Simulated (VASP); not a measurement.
**Na$_{2}$Te (strained measured structure): one PBE single-point calculation in two programs**

```xyz
3
Lattice="0.0000 3.6391 3.5597 3.6391 0.0000 3.5597 3.6391 3.6391 0.0000" Properties=species:S:1:pos:R:3 pbc="T T T"
Na    1.8195    1.8195    1.7799
Na    5.4586    5.4586    5.3396
Te    0.0000    0.0000    0.0000
```

The two codes use different PAW datasets and cutoffs. VASP's cell holds 20 valence electrons and the unnamed code's 34. The unnamed code's stress includes a Pulay correction; VASP's doesn't.

Cutoffs: 520 eV in VASP, 420 eV in the unnamed code. k meshes: 6×6×6 and 6×6×6.

```csv
,VASP,unnamed code
gap between bands v and c,2.11 eV,2.12 eV
least direct gap,2.11 eV,2.12 eV
pressure,1.0 GPa,0.9 GPa
```

Band v is the last that the valence electrons fill when counted band by band, and c is the next. Levels in eV from the top of v, the unnamed code:

```
point    v−1      v     c   c+1
    Γ  -0.04   0.00  2.12  5.75
    X  -0.62  -0.62  3.03  4.19
    K  -1.18  -0.55  3.58  4.96
    L  -0.26  -0.19  3.52  5.42
    W  -1.24  -0.78  4.09  5.67
```

VASP:

```json
{"point": "Γ", "v−1": "-0.04", "v": "0.00", "c": "2.11", "c+1": "5.75"}
{"point": "X", "v−1": "-0.62", "v": "-0.62", "c": "3.02", "c+1": "4.18"}
{"point": "K", "v−1": "-1.18", "v": "-0.55", "c": "3.58", "c+1": "4.95"}
{"point": "L", "v−1": "-0.26", "v": "-0.19", "c": "3.52", "c+1": "5.41"}
{"point": "W", "v−1": "-1.24", "v": "-0.78", "c": "4.09", "c+1": "5.66"}
```

The PBE single point behind this (3 atoms in its input) took 47 s on one MPI rank of Intel Xeon Platinum 8488C. The command was `mpirun -np 1 vasp_std`. The host was shared with other jobs, which can slow a run.
